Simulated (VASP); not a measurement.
Input of a VASP 6.6.1 run:

File run.py:

```python
from ase.calculators.vasp import Vasp
from ase.dft.dos import DOS
from ase.io import read

atoms = read('POSCAR')
atoms.set_initial_magnetic_moments([0.15, 0.0, 0.0])
calc = Vasp(
    directory='calc',
    xc='rpbe',
    pp='PBE',
    setups='minimal',
    prec='Accurate',
    encut=500,
    ediff=1e-06,
    ismear=0,
    sigma=0.01,
    lreal=False,
    lasph=True,
    nelm=100,
    algo='Fast',
    isif=2,
    lwave=False,
    lcharg=False,
    ispin=2,
    lorbit=11,
    lmaxmix=4,
    kpts=[11, 11, 11],
    gamma=True,
)
atoms.calc = calc

print('energy (eV):', atoms.get_potential_energy())
print('free energy (eV):', atoms.get_potential_energy(force_consistent=True))
print('forces (eV/A):')
print(atoms.get_forces())
print('stress (eV/A^3, Voigt):', atoms.get_stress())
print('Fermi level (eV):', calc.get_fermi_level())
print('moment (muB):', atoms.get_magnetic_moment())
print('site moments (muB):', atoms.get_magnetic_moments())
dos = DOS(calc, width=0.1, window=(-10, 10), npts=301)
print('E - E_F (eV), DOS (1/eV)')
for e, g in zip(dos.get_energies(), dos.get_dos()):
    print(f'{e:8.3f} {g:10.4f}')
```

Contents of POSCAR:

```
CoCN
1.0
    1.3635580870      0.7872506286      3.5081646602
   -1.3635580870      0.7872506286      3.5081646602
    0.0000000000     -1.5745012572      3.5081646602
Co N C
1 1 1
Direct
    0.0025050000      0.0025050000      0.0025050000
    0.5618340000      0.5618340000      0.5618340000
    0.4448776700      0.4448776700      0.4448776700
```

Potentials or basis: VASP PAW PBE potentials, release 64 (Co, N, C).

Run with:

```sh
$ python run.py
```

Q: What does it give for the band gap on the k mesh?

A: None (metal or under the smearing width).

Q: Predict the net moment.

A: 0.00 μB per cell.

Stress tensor (GPa, compression positive):
```
24.55  0.00  0.00
 0.00 24.55  0.00
 0.00  0.00 51.26
```

Caveat: the standard files for N, O and F lose accuracy on very short bonds; the PAW data sets were made with another functional, which shifts forces and pressure a little.

Time and hardware: the VASP run behind this (3 atoms in its input) needed 69 s of wall time on one MPI rank of Intel Xeon 6975P-C (Granite Rapids). The host was shared with other jobs, which can slow a run.
